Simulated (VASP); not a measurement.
# LiMg3 (I4/mmm) in VASP: further runs

LiMg3 is run at these levels: LDA, PBEsol, BLYP; tasks: single point.

Everything below comes from runs of VASP 6.6.1. Logs are shortened: lines on timing, memory, paths and dates and some standing lists are left out, and cuts for length are marked.

### Step 1. The cell of the first run

It takes space group I4/mmm (No. 139, tetragonal). The conventional cell has a = 4.546 Å, b = 4.546 Å, c = 8.484 Å, α = 90.00°, β = 90.00°, γ = 90.00°. Li (site symmetry 4/mmm) has 14 Mg at 3.11 to 4.24 Å within 4.3 Å. Within 4.3 Å of Mg (site symmetry 4/mmm) lie 8 Mg at 3.11 Å and 6 Li at 3.21 to 4.24 Å. Mg (site symmetry -4m2) has 4 Li at 3.11 Å and 10 Mg at 3.11 to 4.24 Å within 4.3 Å.

### Step 2. Single point, LDA

The input, INCAR:

```
SYSTEM = LiMg3
PREC = Accurate
ENCUT = 520
EDIFF = 1E-7
ISMEAR = 1
SIGMA = 0.05
LREAL = .False.
LASPH = .True.
NELM = 60
ALGO = Normal
ISIF = 2
LWAVE = .False.
LCHARG = .False.
NBANDS = 12
```

The input, KPOINTS:

```
Automatic mesh
0
Gamma
  7 7 7
  0 0 0
```

The input, POSCAR:

```
LiMg3
1.0
   -2.2731760000      2.2731760000      4.2422110000
    2.2731760000     -2.2731760000      4.2422110000
    2.2731760000      2.2731760000     -4.2422110000
Li Mg
1 3
Direct
    0.0000000000      0.0000000000      0.0000000000
    0.5000000000      0.5000000000      0.0000000000
    0.2500000000      0.7500000000      0.5000000000
    0.7500000000      0.2500000000      0.5000000000
```

Potentials or basis: VASP PAW LDA potentials, release 64 (Li_sv, Mg).

Started as:

```bash
> cat potpaw_LDA.64/Li_sv/POTCAR potpaw_LDA.64/Mg/POTCAR > POTCAR
> mpirun -np 1 vasp_std > vasp.out
```

OUTCAR:

```text
SYSTEM = LiMg3
   PREC = Accurate
   ENCUT = 520
   EDIFF = 1E-7
   ISMEAR = 1
   LREAL = .False.
   LASPH = .True.
   NELM = 60
   ISIF = 2

 ion  position               nearest neighbor table
   1  0.000  0.000  0.000-   3 3.11   4 3.11   3 3.11   4 3.11   4 3.11   3 3.11   4 3.11   3 3.11

   2  0.500  0.500  0.000-   3 3.11   4 3.11   3 3.11   4 3.11   3 3.11   4 3.11   3 3.11   4 3.11

   3  0.250  0.750  0.500-   1 3.11   2 3.11   1 3.11   2 3.11   1 3.11   2 3.11   1 3.11   2 3.11
                             4 3.21   4 3.21   4 3.21   4 3.21
   4  0.750  0.250  0.500-   1 3.11   2 3.11   1 3.11   2 3.11   2 3.11   1 3.11   2 3.11   1 3.11
                             3 3.21   3 3.21   3 3.21   3 3.21

  LATTYP: Found a body centered tetragonal cell.
 ALAT       =     4.5463520000
 C/A-ratio  =     1.8662043766

  Lattice vectors:

 A1 = (  -2.2731760000,   2.2731760000,   4.2422110000)
 A2 = (   2.2731760000,  -2.2731760000,   4.2422110000)
 A3 = (   2.2731760000,   2.2731760000,  -4.2422110000)

Analysis of symmetry for initial positions (statically):
=====================================================================
 Subroutine PRICEL returns:
 Original cell was already a primitive cell.

 Routine SETGRP: Setting up the symmetry group for a
 body centered tetragonal supercell.

 Subroutine GETGRP returns: Found 16 space group operations
 (whereof 16 operations were pure point group operations)
 out of a pool of 16 trial point group operations.

The static configuration has the point symmetry D_4h.

Analysis of symmetry for dynamics (positions and initial velocities):
=====================================================================
 Subroutine PRICEL returns:
 Original cell was already a primitive cell.

 Routine SETGRP: Setting up the symmetry group for a
 body centered tetragonal supercell.

 Subroutine GETGRP returns: Found 16 space group operations
 (whereof 16 operations were pure point group operations)
 out of a pool of 16 trial point group operations.

The dynamic configuration has the point symmetry D_4h.

 Subroutine INISYM returns: Found 16 space group operations
 (whereof 16 operations are pure point group operations),
 and found     1 'primitive' translations

----------------------------------------------------------------------------------------

                                     Primitive cell

  volume of cell :      87.6836

  direct lattice vectors                    reciprocal lattice vectors
    -2.273176000  2.273176000  4.242211000     0.000000000  0.219956572  0.117863067
     2.273176000 -2.273176000  4.242211000     0.219956572  0.000000000  0.117863067
     2.273176000  2.273176000 -4.242211000     0.219956572  0.219956572  0.000000000

  length of vectors
     5.322688458  5.322688458  5.322688458     0.249544778  0.249544778  0.311065567

  position of ions in fractional coordinates (direct lattice)
     0.000000000  0.000000000  0.000000000
     0.500000000  0.500000000  0.000000000
     0.250000000  0.750000000  0.500000000
     0.750000000  0.250000000  0.500000000

  ion indices of the primitive-cell ions
   primitive index   ion index
                 1           1
                 2           2
                 3           3
                 4           4

----------------------------------------------------------------------------------------

 KPOINTS: Automatic mesh

Automatic generation of k-mesh.
 Grid dimensions read from file:
 generate k-points for:    7    7    7

 Generating k-lattice:

  Cartesian coordinates                     Fractional coordinates (reciprocal lattice)
     0.000000000  0.031422367  0.016837581     0.142857143 -0.000000000  0.000000000
     0.031422367  0.000000000  0.016837581    -0.000000000  0.142857143  0.000000000
     0.031422367  0.031422367  0.000000000     0.000000000  0.000000000  0.142857143

  Length of vectors
     0.035649254  0.035649254  0.044437938

  Shift w.r.t. Gamma in fractional coordinates (k-lattice)
     0.000000000  0.000000000  0.000000000

 Subroutine IBZKPT returns following result:
 ===========================================

 Found     40 irreducible k-points:

 Following reciprocal coordinates:
            Coordinates               Weight
  0.000000  0.000000  0.000000      1.000000
  0.142857 -0.000000  0.000000      8.000000
  0.285714 -0.000000  0.000000      8.000000
  0.428571 -0.000000  0.000000      8.000000
  0.142857  0.142857  0.000000      8.000000
  0.285714  0.142857  0.000000     16.000000
[... 16 lines left out ...]
 -0.142857  0.285714  0.142857      8.000000
 -0.428571  0.428571  0.142857      8.000000
 [... further k-points ...]
   k-points           NKPTS =     40   k-points in BZ     NKDIM =     40   number of bands    NBANDS=     12
   number of dos      NEDOS =    301   number of ions     NIONS =      4
   total plane-waves  NPLWV =  64000
   dimension x,y,z NGX =    40 NGY =   40 NGZ =   40
   dimension x,y,z NGXF=    80 NGYF=   80 NGZF=   80
   ions per type =               1   3
   NGX,Y,Z   is equivalent  to a cutoff of  12.49, 12.49, 12.49 a.u.
   NGXF,Y,Z  is equivalent  to a cutoff of  24.99, 24.99, 24.99 a.u.
 SYSTEM =  LiMg3
   PREC   = accura    normal or accurate (medium, high low for compatibility)
   ISTART =      0    job   : 0-new  1-cont  2-samecut
   ICHARG =      2    charge: 1-file 2-atom 10-const
   ISPIN  =      1    spin polarized calculation?
   LNONCOLLINEAR =      F non collinear calculations
   LSORBIT =      F    spin-orbit coupling
   LASPH  =      T    aspherical Exc in radial PAW
   ENCUT  =  520.0 eV  38.22 Ry    6.18 a.u.   9.90  9.90  9.90*2*pi/ulx,y,z
   NELM   =     60;   NELMIN=  2; NELMDL= -5     # of ELM steps
   EDIFF  = 0.1E-06   stopping-criterion for ELM
   LREAL  =      F    real-space projection
   EDIFFG = 0.1E-05   stopping-criterion for IOM
   NSW    =      0    number of steps for IOM
   IBRION =     -1    ionic relax: 0-MD 1-quasi-New 2-CG
   NFREE  =      0    steps in history (QN), initial steepest desc. (CG)
   ISIF   =      2    stress and relaxation
   ISYM   =      2    0-nonsym 1-usesym 2-fastsym
   POTIM  = 0.5000    time-step for ionic-motion
   TEBEG  =    0.0;   TEEND  =   0.0 temperature during run
   PSTRESS=    0.0 pullay stress
   NELECT =       9.0000    total number of electrons
   NUPDOWN=      -1.0000    fix difference up-down
   EMIN   =  10.00;   EMAX   =-10.00  energy-range for DOS
   EFERMI =   0.00;   METHOD = LEGACY
   ISMEAR =     1;   SIGMA  =   0.05  broadening in eV -4-tet -1-fermi 0-gaus
   EFERMI_NEDOS =   21; number of points for ismear=-14 and -15
   IALGO  =     38    algorithm
   IMIX   =      4    mixing-type and parameters
     AMIX     =   0.40;   BMIX     =  1.00
     AMIX_MAG =   1.60;   BMIX_MAG =  1.00
  volume/ion in A,a.u.               =      21.92       147.93
  Fermi-wavevector in a.u.,A,eV,Ry     =   0.766507  1.448488  7.993875  0.587533
  Thomas-Fermi vector in A             =   1.866861
   LORBIT       =      0    0 simple, 1 ext, 2 COOP (PROOUT), +10 PAW based schemes
   GGA     = CA    functional components
   LHFCALC =     F    Hartree Fock is set to
   AEXX    =    0.0000 exact exchange contribution
   IVDW    =     0    specifies the selected vdW correction
   LEPSILON=     F    determine dielectric tensor
   LRPA    =     F    only Hartree local field effects (RPA)
 non-spin polarized calculation
 Methfessel and Paxton  Order N= 1 SIGMA  =   0.05
  energy-cutoff  :      520.00
  volume of cell :       87.68
 maximum number of plane-waves:      2384
   NGX = 19   NGY = 19   NGZ = 19

 number of electron       9.0000005 magnetization

 Free energy of the ion-electron system (eV)
  ---------------------------------------------------
  ext. energy  EPLUGINS =         0.00000000
  ---------------------------------------------------
  free energy    TOTEN  =        -7.56638166 eV

  energy without entropy =       -7.56621058  energy(sigma->0) =       -7.56632464

 E-fermi :   2.0775     XC(G=0):  -8.4007

 val. band max:        2.0663886783   @ k =   0.1429  -0.0000   0.0000
 cond. band min:       2.1186660462   @ k =   0.1429   0.1429   0.0000
 fundamental gap:      0.0522773679
 Fermi energy:         2.0775468371

 k-point     1 :       0.0000    0.0000    0.0000
  band No.  band energies     occupation
      1     -43.4666      2.00000
      2      -4.2485      2.00000
      3       2.8857     -0.00000
      4       3.8579      0.00000
      5       3.8579      0.00000
      6       3.9582      0.00000
      7       3.9582      0.00000
      8       4.2922      0.00000
      9       4.3457      0.00000
     10       4.6565      0.00000
     11       5.8163      0.00000
     12       7.4187      0.00000

 k-point     2 :       0.1429   -0.0000    0.0000
  band No.  band energies     occupation
      1     -43.4667      2.00000
      2      -4.0692      2.00000
      3       2.0664      1.36748
      4       2.5507     -0.00000
      5       3.1663      0.00000
      6       3.5338      0.00000
      7       4.6328      0.00000
      8       4.9160      0.00000
      9       5.0848      0.00000
     10       5.6127      0.00000
     11       6.9472      0.00000
     12       6.9606      0.00000

 k-point     3 :       0.2857   -0.0000    0.0000
  band No.  band energies     occupation
      1     -43.4667      2.00000
      2      -3.5361      2.00000
      3       0.2443      2.00000
      4       2.0371      1.98498
      5       2.4336     -0.00000
      6       3.5137      0.00000
      7       5.0674      0.00000
      8       5.5437      0.00000
      9       5.7212      0.00000
     10       6.2076      0.00000
     11       6.8036      0.00000
     12       7.7734      0.00000
[... 286 lines left out ...]
 k-point    23 :      -0.1429    0.2857    0.1429
  band No.  band energies     occupation
      1     -43.4667      2.00000
      2      -2.9741      2.00000
      3      -0.5784      2.00000
      4       0.6855      2.00000
      5       3.5332      0.00000
      6       4.2119      0.00000
      7       4.6219      0.00000
      8       5.1377      0.00000
      9       5.7268      0.00000
     10       6.0921      0.00000
     11       6.7316      0.00000
     12       7.9660      0.00000

 k-point    24 :      -0.4286    0.4286    0.1429
  band No.  band energies     occupation
      1     -43.4666      2.00000
      2      -1.5454      2.00000
      3      -0.7490      2.00000
      4      -0.2019      2.00000
      5       0.7302      2.00000
      6       3.2391      0.00000
      7       3.8944      0.00000
      8       5.6167      0.00000
      9       7.0542      0.00000
     10       7.5243      0.00000
     11       8.6499      0.00000
     12       9.1142      0.00000

 [... further k-points ...]

------------------------ aborting loop because EDIFF is reached ----------------------------------------

  FORCE on cell =-STRESS in cart. coord.  units (eV):
  Direction    XX          YY          ZZ          XY          YZ          ZX
  --------------------------------------------------------------------------------------
  -------------------------------------------------------------------------------------
  Total       -1.1165151     -1.1165151     -1.1381689      0.0000000      0.0000000      0.0000000
  in kB      -20.4012510    -20.4012510    -20.7969141      0.0000000      0.0000000      0.0000000
  external PRESSURE =     -20.5331387 kB  Pullay stress =       0.0000000 kB

 VOLUME and BASIS-vectors are now :
 -----------------------------------------------------------------------------
  energy-cutoff  :      520.00
  volume of cell :       87.68
      direct lattice vectors                 reciprocal lattice vectors
    -2.273176000  2.273176000  4.242211000     0.000000000  0.219956572  0.117863067
     2.273176000 -2.273176000  4.242211000     0.219956572  0.000000000  0.117863067
     2.273176000  2.273176000 -4.242211000     0.219956572  0.219956572  0.000000000

 POSITION                                       TOTAL-FORCE (eV/Angst)
 -----------------------------------------------------------------------------------
      0.00000      0.00000      0.00000        -0.000000     -0.000000     -0.000000
      0.00000      0.00000      4.24221        -0.000000     -0.000000     -0.000000
      2.27318     -0.00000      2.12111        -0.000000      0.000000      0.000000
     -0.00000      2.27318      2.12111         0.000000     -0.000000      0.000000
 -----------------------------------------------------------------------------------
    total drift:                               -0.000000     -0.000000     -0.000000

  FREE ENERGIE OF THE ION-ELECTRON SYSTEM (eV)
  ---------------------------------------------------
  free  energy   TOTEN  =        -7.5663816647 eV

  energy  without entropy=       -7.5662105828  energy(sigma->0) =       -7.56632464
```

Run time: 63 s. Hardware: 1 thread of Intel Xeon 8259CL, shared host; peak memory 0.21 GiB.

What came out:

- Free energy: -7.5664 eV
- Band gap on the k mesh: zero (an odd number of electrons rules out a gap without spin polarisation)

Caveat: the cutoff is under 1.25 times the usual one of these potentials, so pressure, stress and relaxed cells hold a basis-set (Pulay) error.

(Continued in part 2 of 2.)

The gap in the log of VASP goes by the Fermi energy; the results here count the filled bands.